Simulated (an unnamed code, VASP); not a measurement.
## LiH in two plane-wave programs

Wanted: the spread between two codes on one cell, functional and k mesh. The cell comes out of the VASP series on this material, whose earlier steps may have relaxed, scaled or displaced it; both programs get it as it stands.

Method: plane waves, with VASP 6.6.1 beside it; relaxation of cell and atoms at r2SCAN with rVV10, in the unnamed code.

### 1. Set-up

The structure is cubic, space group Fm-3m (No. 225). The conventional cell has a = 3.985 Å, b = 3.985 Å, c = 3.985 Å, α = 90.00°, β = 90.00°, γ = 90.00°. Nearest to Li lie 6 H at 1.99 Å. H has 6 Li at 1.99 Å nearest. Farther neighbours are not listed.

### 2. The unnamed code: relaxation of cell and atoms, r2SCAN with rVV10

The unnamed code runs on its default PAW (the set named soft_2) files.

The relaxed volume is the usual yardstick between codes: its relative difference is about their pressure difference at one cell divided by the bulk modulus.

Input file input.yaml:

```yaml
crystal:
  lattice:
    - [0.0, 1.9922920607, 1.9922920607]
    - [1.9922920607, 0.0, 1.9922920607]
    - [1.9922920607, 1.9922920607, 0.0]
  atoms:
    - { symbol: Li, position: [0.0, 0.0, 0.0] }
    - { symbol: H, position: [0.5, 0.5, 0.5] }
hamiltonian:
  xc: r2scan
  pseudopotentials: { kind: paw }
  dispersion: rvv10
kpoints:
  mp_grid: { grid: [14, 14, 14] }
scf:
  occupations: { method: gaussian, width: 0.03 }
relax:
  f_tol: 0.01
  max_steps: 60
  cell: { stress_tol: 0.05 }
output:
  forces: true
  stress: true
```

Launch:

```
$ dft run input.yaml --threads 4 --pin off --max-ram 9216MiB --backend cpu --events-out ev --progress --plain --runs-dir out
```

Numbers of over 12 decimals in the logs are rounded to 6 here.

The log of the run:

```text
Engine: dft, aarch64-unknown-linux-gnu
Pseudopotentials: kind: paw
Pseudopotential: Li, paw, valence charge 3, recommended cutoff 500 eV (meta_gga), Li.paw
Pseudopotential: H, paw, valence charge 1, recommended cutoff 500 eV (meta_gga), H.paw
Functional definition: r2SCAN+rVV10
  parameter k0 = 0.174
  parameter k1 = 0.065
  parameter a1 = 4.9479
  exchange = r2scan_x(k0 = k0, k1 = k1, a1 = a1)
  correlation = r2scan_c + rvv10(11.95, 0.0093)
Crystal: 2 atoms, lattice volume = 15.816 Å³
Basis set: ecut = 500 eV, 411 PW (Γ), exchange–correlation on 96×96×96 points (64 copies of the dense FFT grid, shifted against one another)
Bands: 6, of which v1, the nominal top of the filled ones, is band 2 counted from 1 (1 counted from 0)
Symmetry: 48 space group operations
Space group: Fm-3m (ITA 225), of the structure as read, at distance tolerance 2.5e-5 Å
k-points: 104 of 2744
Non-local potential: Li, projectors of the file, l = 0: 3, l = 1: 2, l = 2: 1
Non-local potential: H, projectors of the file, l = 0: 2, l = 1: 1
PAW form: soft (Blöchl's): semilocal exchange-correlation on the pseudo side does not see the compensation charge
rVV10 density: all electrons in the spheres
PAW one-centre angular grid: Li, 302 points (default); XC on 327 of its mesh's 2665 points in the sphere
PAW one-centre angular grid: H, 302 points (default); XC on 160 Gauss nodes
Initial density: superposition of atomic densities (neutral atoms: chi_scale 0, normalization atom), corrected by the library's trained network
Initial wavefunctions: pseudopotential atomic-orbital guess
Functional: x = r2scan, c = r2scan + rvv10(b = 11.95, C = 0.0093); τ floored in thin density (d = 2e-4 eV/Å³)
SCF iter   1: F=—  HF=-221.864766 eV  |F-HF|=—  |Δ(HF+E_count)|=         —  Δρ=3.08e-3  dr2=9.46e-4  dr2_τ=2.20e-3  ethr=1.77e-3  ⟨swp⟩=5.7  Hψ=5207  notcnv=0
preconditioner: auto → none  [insulator: Δε(μ)=3.286 eV  Ē_g=15.336 eV  σ=0.030 eV  W_gap=1.00  n_scr=0 (ndim 8)  ℏωp=13.2 eV  f_vac=0.000  D(μ)=0.00/eV (n_scr^D=0)  ε∞_Penn≈1.7]
SCF iter   2: F=—  HF=-221.903643 eV  |F-HF|=—  |Δ(HF+E_count)|=   3.89e-2  Δρ=2.79e-3  dr2=1.21e-3  dr2_τ=1.08e-5  ethr=2.36e-5  ⟨swp⟩=2.9  Hψ=2226  notcnv=0
SCF iter   3: F=—  HF=-221.904118 eV  |F-HF|=—  |Δ(HF+E_count)|=   4.74e-4  Δρ=5.66e-4  dr2=3.83e-5  dr2_τ=1.45e-6  ethr=2.36e-5  ⟨swp⟩=2.2  Hψ=1144  notcnv=0
SCF iter   4: F=—  HF=-221.904163 eV  |F-HF|=—  |Δ(HF+E_count)|=   4.54e-5  Δρ=1.44e-4  dr2=2.67e-6  dr2_τ=8.39e-8  ethr=9.56e-7  ⟨swp⟩=2.0  Hψ=728  notcnv=0
iter 5 did not close the SCF: its close was put off for the readings that it lacked (scf_convergence_deferred on its scf_iter line)
SCF iter   5: F=-221.904165 eV  HF=-221.904165 eV  |F-HF|=2.51e-8  |Δ(HF+E_count)|=   1.86e-6  Δρ=1.87e-5  dr2=1.56e-8  dr2_τ=3.20e-9  ethr=6.68e-8  ⟨swp⟩=2.0  Hψ=728  notcnv=0
SCF iter   6: F=-221.904165 eV  HF=-221.904165 eV  |F-HF|=1.76e-9  |Δ(HF+E_count)|=   2.55e-8  Δρ=1.10e-5  dr2=1.67e-8  dr2_τ=2.67e-10  ethr=3.90e-10  ⟨swp⟩=1.5  Hψ=1767  notcnv=0
SCF 1 converged in 6 iterations: F = -221.904165 eV  dr2 = 1.67e-8
  greatest PAW one-centre occupation: 0.999 electrons in one spin orbital (limit 2), on the Li atom at site 0 (counted from 0), in its partial waves of l = 0
relax step   1: F+E_penalty+E_count = -221.90416499 eV  Δ(F+E_penalty+E_count) = +0.000e0 eV  max|allowed force component| = 2.071e-30 eV/Å  Δτ_max = 0.0000 Å  P = +0.376 GPa  Ω = 15.816 Å³  (6 SCF iters, dr2 threshold 1.00e-7 eV, accepted)
[...]
relax step   2: F+E_penalty+E_count = -221.90430655 eV  Δ(F+E_penalty+E_count) = -1.416e-4 eV  max|allowed force component| = 5.459e-31 eV/Å  Δτ_max = 0.0000 Å  P = +0.113 GPa  Ω = 15.927 Å³  energy of the carried Pulay correction = -2.726e-5 eV  (3 SCF iters, dr2 threshold 2.00e-7 eV, accepted)
[...]
relax step   3: F+E_penalty+E_count = -221.90431199 eV  Δ(F+E_penalty+E_count) = -5.442e-6 eV  max|allowed force component| = 2.459e-30 eV/Å  Δτ_max = 0.0000 Å  P = +0.001 GPa  Ω = 15.975 Å³  energy of the carried Pulay correction = -3.907e-5 eV  (3 SCF iters, dr2 threshold 3.21e-8 eV, accepted)
[...]
relax step   4: F+E_penalty+E_count = -221.90435032 eV  Δ(F+E_penalty+E_count) = -3.833e-5 eV  max|allowed force component| = 1.463e-30 eV/Å  Δτ_max = 0.0000 Å  P = +0.003 GPa  Ω = 15.975 Å³  stress off target by 3.30e-3 GPa  SCF on the basis re-selected at this cell (its energy is not comparable with the rows above)  (4 SCF iters)
basis re-selected at this cell: Δ(F+E_penalty+E_count) = -3.833e-5 eV, ΔP = +0.002 GPa vs the last step (what re-selecting the basis moved, of the pressure what is left beyond the Pulay correction that the steps carried, after the strain that the cell walked since its last selection, with what the two solves' SCF thresholds leave and, on support functions, any second-order correction that the steps lacked; it is no m [...]
SCF converged after 4 iterations
Free energy (F): -221.904350 eV
Harris-Foulkes:  -221.904350 eV  (|F-HF|=1.91e-10)
Internal energy: -221.904350 eV  (E = F + TS)
E sigma→0 (E₀):  -221.904350 eV
Fermi energy:    2.286040 eV
--- Per-component energies (eV) ---
  E_band       = -93.719289
  E_kinetic    = 36.297741
  E_local      = -124.564654  (includes V_loc(G=0)·N_el)
  E_nonlocal   = -31.766494
  E_hartree    = 34.849844
  E_xc         = -20.007538
  E_vxc        = -28.122134  (∫ρ·V_xc dr)
  E_paw        = -22.369109  (= ΣΔE_a)
  E_vpaw       = -16.653942  (= ΣTr[D̂ρ^β])
  E_aug_tail   = -0.000368  (compensation charges beyond the density's cutoff)
  E_vtau       = 1.390878  (kinetic-family band-sum trace: ∫τ·v_τ [+ j·A + Jᵃ·Aᵃ] dr)
  E_ewald      = -94.343772
  E_smearing   = -0.000000  (= −TS)
  E_closure    = -0.000000  (closes the sum)
  Σ components = -221.904350   (vs F -221.904350, Δ=0.00e0)
--- Forces (eV/Å), atoms counted from 1 ---
  atom   1  Li    -0.00000000    -0.00000000     0.00000000
  atom   2  H      0.00000000    -0.00000000    -0.00000000
  max |Σ_I F_I| component: 2.86e-30 eV/Å
--- Stress (GPa, compression-positive) ---
        0.003303       0.000000       0.000000
        0.000000       0.003303       0.000000
        0.000000       0.000000       0.003303
  P = ⅓ Tr σ = 0.0033 GPa (0.033 kbar)
--- Relaxed structure (3 steps of the walk, 3 accepted, 1 SCFs on fresh bases) ---
  F+E_penalty+E_count = -221.90435032 eV   max|allowed force component| = 1.463e-30 eV/Å   (the final SCF, on the basis selected at the relaxed cell)
  cell:  # Å, volume = 15.9748 Å³
    - [0, 1.998951, 1.998951]
    - [1.998951, 0, 1.998951]
    - [1.998951, 1.998951, 0]
  atoms:
    - { symbol: Li, position: [0, 0, 0] }
    - { symbol: H, position: [0.500000, 0.500000, 0.500000] }
```

Elapsed: 3.4 s, on 4 threads of Arm Neoverse V1, shared host; peak memory 0.31 GiB.

### 3. VASP: relaxation of cell and atoms, r2SCAN with rVV10

The same cell, functional, mesh and smearing now go to VASP, with its own data sets and cutoff.

Lines of VASP's logs that name or quote its potential files are left out.

Input file INCAR:

```
SYSTEM = LiH
PREC = Accurate
ENCUT = 650
EDIFF = 1E-07
NELM = 100
ISMEAR = 0
SIGMA = 0.03
LREAL = .FALSE.
ALGO = Normal
METAGGA = R2SCAN
LUSE_VDW = .TRUE.
IVDW_NL = 2
BPARAM = 11.95
CPARAM = 0.0093
LASPH = .TRUE.
NBANDS = 8
LORBIT = 11
LWAVE = .FALSE.
LCHARG = .FALSE.
KPAR = 2
IBRION = 2
NSW = 50
ISIF = 3
EDIFFG = -0.002
```

Input file POSCAR:

```
LiH
1.0
    0.0000000000      1.9922920607      1.9922920607
    1.9922920607      0.0000000000      1.9922920607
    1.9922920607      1.9922920607      0.0000000000
Li H
1 1
Direct
    0.0000000000      0.0000000000      0.0000000000
    0.5000000000      0.5000000000      0.5000000000
```

Input file KPOINTS:

```
Automatic mesh
0
Gamma
14 14 14
0 0 0
```

Potentials, in the order of the species: Li_sv and H (PBE family, release 64).

Launch:

```
$ mpirun -np 2 vasp_std
```

The log of the run:

```text
[banner, memory and clock lines left out]
running    2 mpi-ranks, on    1 nodes
 distrk:  each k-point on    1 cores,    2 groups
 distr:  one band on    1 cores,    1 groups

 POSCAR found type information on POSCAR LiH
 POSCAR found :  2 types and       2 ions
|                                                                             |
|               ----> ADVICE to this user running VASP <----                  |
|                                                                             |
|     You have switched on vdW-DFT.                                           |
|     This routine was written and supplied by Jiri Klimes. We recommend      |
|     that you carefully read and cite the following publications:            |
|       J. Klimes, D.R. Bowler, A. Michelides                                 |
|          J. Phys.: Cond Matt. 22 022201 (2010)                              |
|       J. Klimes, D.R. Bowler, A. Michelides                                 |
|          Phys. Rev. B. 83, 195131 (2011)                                    |
|     and references therein.                                                 |
|                                                                             |

|                                                                             |
|               ----> ADVICE to this user running VASP <----                  |
|                                                                             |
|     You enforced a specific xc type in the INCAR file but a different       |
|     [... a line on the potential file left out ...]
|     I HOPE YOU KNOW WHAT YOU ARE DOING!                                     |
|                                                                             |

 LDA part: xc-table for (None), standard interpolation
 POSCAR, INCAR and KPOINTS ok, starting setup
 FFT: planning ... GRIDC
 FFT: planning ... GRID_SOFT
 FFT: planning ... GRID
 WAVECAR not read
 entering main loop
       N       E                     dE             d eps       ncg     rms          rms(c)
Total rVV10 correction in eV:      0.0926376     4.0000000
Total rVV10 correction in eV:      0.0926376     4.0000000
DAV:   1    -0.272520836323E+01   -0.27252E+01   -0.18308E+03  1680   0.544E+02
DAV:   2    -0.724408023503E+01   -0.45189E+01   -0.44654E+01  2360   0.544E+01
DAV:   3    -0.730890300344E+01   -0.64823E-01   -0.64823E-01  1968   0.636E+00
DAV:   4    -0.730937988885E+01   -0.47689E-03   -0.47689E-03  2560   0.477E-01
DAV:   5    -0.730938116099E+01   -0.12721E-05   -0.12721E-05  2088   0.146E-02    0.273E+00
Total rVV10 correction in eV:      0.0975650     3.9999997
Total rVV10 correction in eV:      0.0975650     3.9999997
DAV:   6    -0.677639170463E+01    0.53299E+00   -0.17193E-01  2280   0.314E+00    0.161E+00
Total rVV10 correction in eV:      0.1066337     3.9999997
Total rVV10 correction in eV:      0.1066337     3.9999997
DAV:   7    -0.671290671180E+01    0.63485E-01   -0.20219E-01  1712   0.232E+00    0.280E-01
Total rVV10 correction in eV:      0.1055274     3.9999997
Total rVV10 correction in eV:      0.1055274     3.9999997
DAV:   8    -0.671330938019E+01   -0.40267E-03   -0.62376E-03  2056   0.625E-01    0.115E-01
Total rVV10 correction in eV:      0.1062839     3.9999997
Total rVV10 correction in eV:      0.1062839     3.9999997
DAV:   9    -0.671369966835E+01   -0.39029E-03   -0.11002E-03  2152   0.273E-01    0.233E-02
Total rVV10 correction in eV:      0.1061326     3.9999997
Total rVV10 correction in eV:      0.1061326     3.9999997
DAV:  10    -0.671368711598E+01    0.12552E-04   -0.54553E-05  2032   0.623E-02    0.435E-03
Total rVV10 correction in eV:      0.1061459     3.9999997
Total rVV10 correction in eV:      0.1061459     3.9999997
DAV:  11    -0.671368390138E+01    0.32146E-05   -0.19336E-06  2288   0.149E-02    0.989E-04
Total rVV10 correction in eV:      0.1061428     3.9999997
Total rVV10 correction in eV:      0.1061428     3.9999997
DAV:  12    -0.671368263448E+01    0.12669E-05   -0.13134E-07  2224   0.292E-03    0.421E-04
Total rVV10 correction in eV:      0.1061424     3.9999997
Total rVV10 correction in eV:      0.1061424     3.9999997
DAV:  13    -0.671368279780E+01   -0.16333E-06   -0.41900E-09  1352   0.644E-04    0.604E-05
Total rVV10 correction in eV:      0.1061425     3.9999997
Total rVV10 correction in eV:      0.1061425     3.9999997
DAV:  14    -0.671368284339E+01   -0.45589E-07   -0.47339E-10  1128   0.185E-04
Total rVV10 correction in eV:      0.1061425     3.9999997
Total rVV10 correction in eV:      0.1061425     3.9999997
   1 F= -.67136828E+01 E0= -.67136828E+01  d E =-.671368E+01
 curvature:   0.00 expect dE= 0.000E+00 dE for cont linesearch  0.000E+00
 trial: gam= 0.00000 g(F)=  0.175E-66 g(S)=  0.131E-06 ort = 0.000E+00 (trialstep = 0.100E+01)
 search vector abs. value=  0.131E-06
 reached required accuracy - stopping structural energy minimisation
```

Parts of OUTCAR (step 3):

```text
ion  position               nearest neighbor table
   1  0.000  0.000  0.000-
   2  0.500  0.500  0.500-

  LATTYP: Found a face centered cubic cell.
 ALAT       =     3.9845841214

 Subroutine GETGRP returns: Found 48 space group operations
 (whereof 48 operations were pure point group operations)

The static configuration has the point symmetry O_h .

 Found    104 irreducible k-points:

   k-points           NKPTS =    104   k-points in BZ     NKDIM =    104   number of bands    NBANDS=      8

   dimension x,y,z NGX =    24 NGY =   24 NGZ =   24
   dimension x,y,z NGXF=    48 NGYF=   48 NGZF=   48

   ENCUT  =  650.0 eV  47.77 Ry    6.91 a.u.   5.86  5.86  5.86*2*pi/ulx,y,z

   NELECT =       4.0000    total number of electrons

 k-points in reciprocal lattice and weights: Automatic mesh
   0.00000000  0.00000000  0.00000000       0.000
   0.07142857  0.00000000  0.00000000       0.003
   0.14285714  0.00000000  0.00000000       0.003
   0.21428571  0.00000000  0.00000000       0.003
   0.28571429  0.00000000  0.00000000       0.003
   0.35714286  0.00000000  0.00000000       0.003
   0.42857143  0.00000000  0.00000000       0.003
   0.50000000  0.00000000  0.00000000       0.001
   0.07142857  0.07142857  0.00000000       0.002
[...]
-0.28571429  0.42857143  0.21428571       0.009
  -0.28571429  0.50000000  0.21428571       0.004

 average (electrostatic) potential at core
       1 -67.5479       2 -35.6627

 E-fermi :   0.0497

 k-point     1 :       0.0000    0.0000    0.0000
  band No.  band energies     occupation
      1     -45.7729      2.00000
      2      -5.6306      2.00000
      3      17.7579      0.00000
      4      19.4639      0.00000
      5      19.4639      0.00000
      6      19.4644      0.00000
      7      23.9063      0.00000
    ...

 k-point     2 :       0.0714    0.0000    0.0000
  band No.  band energies     occupation
      1     -45.7703      2.00000
      2      -5.5369      2.00000
      3      16.7847      0.00000
      4      18.8478      0.00000
      5      19.2039      0.00000
      6      19.2043      0.00000
      7      23.5908      0.00000
    ...

 k-point     3 :       0.1429    0.0000    0.0000
  band No.  band energies     occupation
      1     -45.7636      2.00000
      2      -5.2620      2.00000
      3      14.4352      0.00000
      4      17.8749      0.00000
      5      18.6879      0.00000
      6      18.6883      0.00000
      7      24.0233      0.00000
    ...

  Total       -0.0013467     -0.0013467     -0.0013467     -0.0000000      0.0000000      0.0000000
  in kB       -0.1364196     -0.1364196     -0.1364196     -0.0000000      0.0000000      0.0000000
  external PRESSURE =      -0.1364196 kB  Pullay stress =       0.0000000 kB

  energy-cutoff  :      650.00
  volume of cell :       15.82
      direct lattice vectors                 reciprocal lattice vectors
     0.000000000  1.992292061  1.992292061    -0.250967220  0.250967220  0.250967220
     1.992292061  0.000000000  1.992292061     0.250967220 -0.250967220  0.250967220
     1.992292061  1.992292061  0.000000000     0.250967220  0.250967220 -0.250967220

 POSITION                                       TOTAL-FORCE (eV/Angst)
 -----------------------------------------------------------------------------------
      0.00000      0.00000      0.00000         0.000000      0.000000     -0.000000
      1.99229      1.99229      1.99229         0.000000      0.000000      0.000000
 -----------------------------------------------------------------------------------
    total drift:                                0.000000     -0.000000     -0.000000

  FREE ENERGIE OF THE ION-ELECTRON SYSTEM (eV)
  ---------------------------------------------------
  free  energy   TOTEN  =        -6.7136828434 eV

  energy  without entropy=       -6.7136828434  energy(sigma->0) =       -6.71368284

 reached required accuracy - stopping structural energy minimisation

 total charge
# of ion       s       p       d       tot
------------------------------------------
    1        2.018   0.019   0.000   2.037
    2        0.557   0.002   0.000   0.558
--------------------------------------------------
tot          2.575   0.021   0.000   2.596

[... 3 further parts left out ...]
```

CONTCAR:

```
LiH
   1.00000000000000
     0.0000000000000000    1.9922920607000001    1.9922920607000001
     1.9922920607000001    0.0000000000000000    1.9922920607000001
     1.9922920607000001    1.9922920607000001    0.0000000000000000
  Li              H
     1     1
Direct
     0.0000000000000000    0.0000000000000000    0.0000000000000000
     0.5000000000000000    0.5000000000000000    0.5000000000000000
```

### 4. Comparison

Known differences besides the PAW data sets themselves: VASP keeps PBE cores, the unnamed code makes them for the functional; both relaxations stop at a tolerance, which leaves soft axes loose, and VASP keeps its plane-wave basis; the cutoff is 500 eV in the unnamed code and 650 eV in VASP; the unnamed code adds a Pulay correction to the stress that steers its cell, VASP none. Total energies have different zeros and are not compared.

Both answers:

| quantity | unnamed code | VASP | difference |
| --- | --- | --- | --- |
| volume (Å³) | 15.97 | 15.82 | +1.01 % |
| edge a after relaxation, in the typed setting (Å) | 2.827 | 2.817 | +0.33 % |

The walks stopped with 0.00 GPa left in the unnamed code and -0.01 GPa in VASP; each walk ends within a tolerance, so the volume difference is uncertain by about these residues over the bulk modulus, most in soft cells.

### 5. Results

```
difference in volume (relaxation of cell and atoms, r2SCAN with rVV10) : 1.0 %
```

What this shows: The difference in volume is 1.0 % (relaxation of cell and atoms, r2SCAN with rVV10), within the 1.2 % picked in this series as the mark of a large difference, as far as the stopping tolerances let one tell. Differences of this kind measure data sets and numerical settings, not the functional's error against experiment.

[Lines on the potential files, build, host, timing and source positions are cut from VASP's logs without a mark.]

[Logs are printed without paths, hosts, clocks, repeated set-up lines and the standing remarks that a program may print on its own settings, such as how far it seeks lower states.]

[Hosts, paths, dates, database ids (printed as entryN), source tags and the programs' standing remarks are cut or masked in the printed files.]
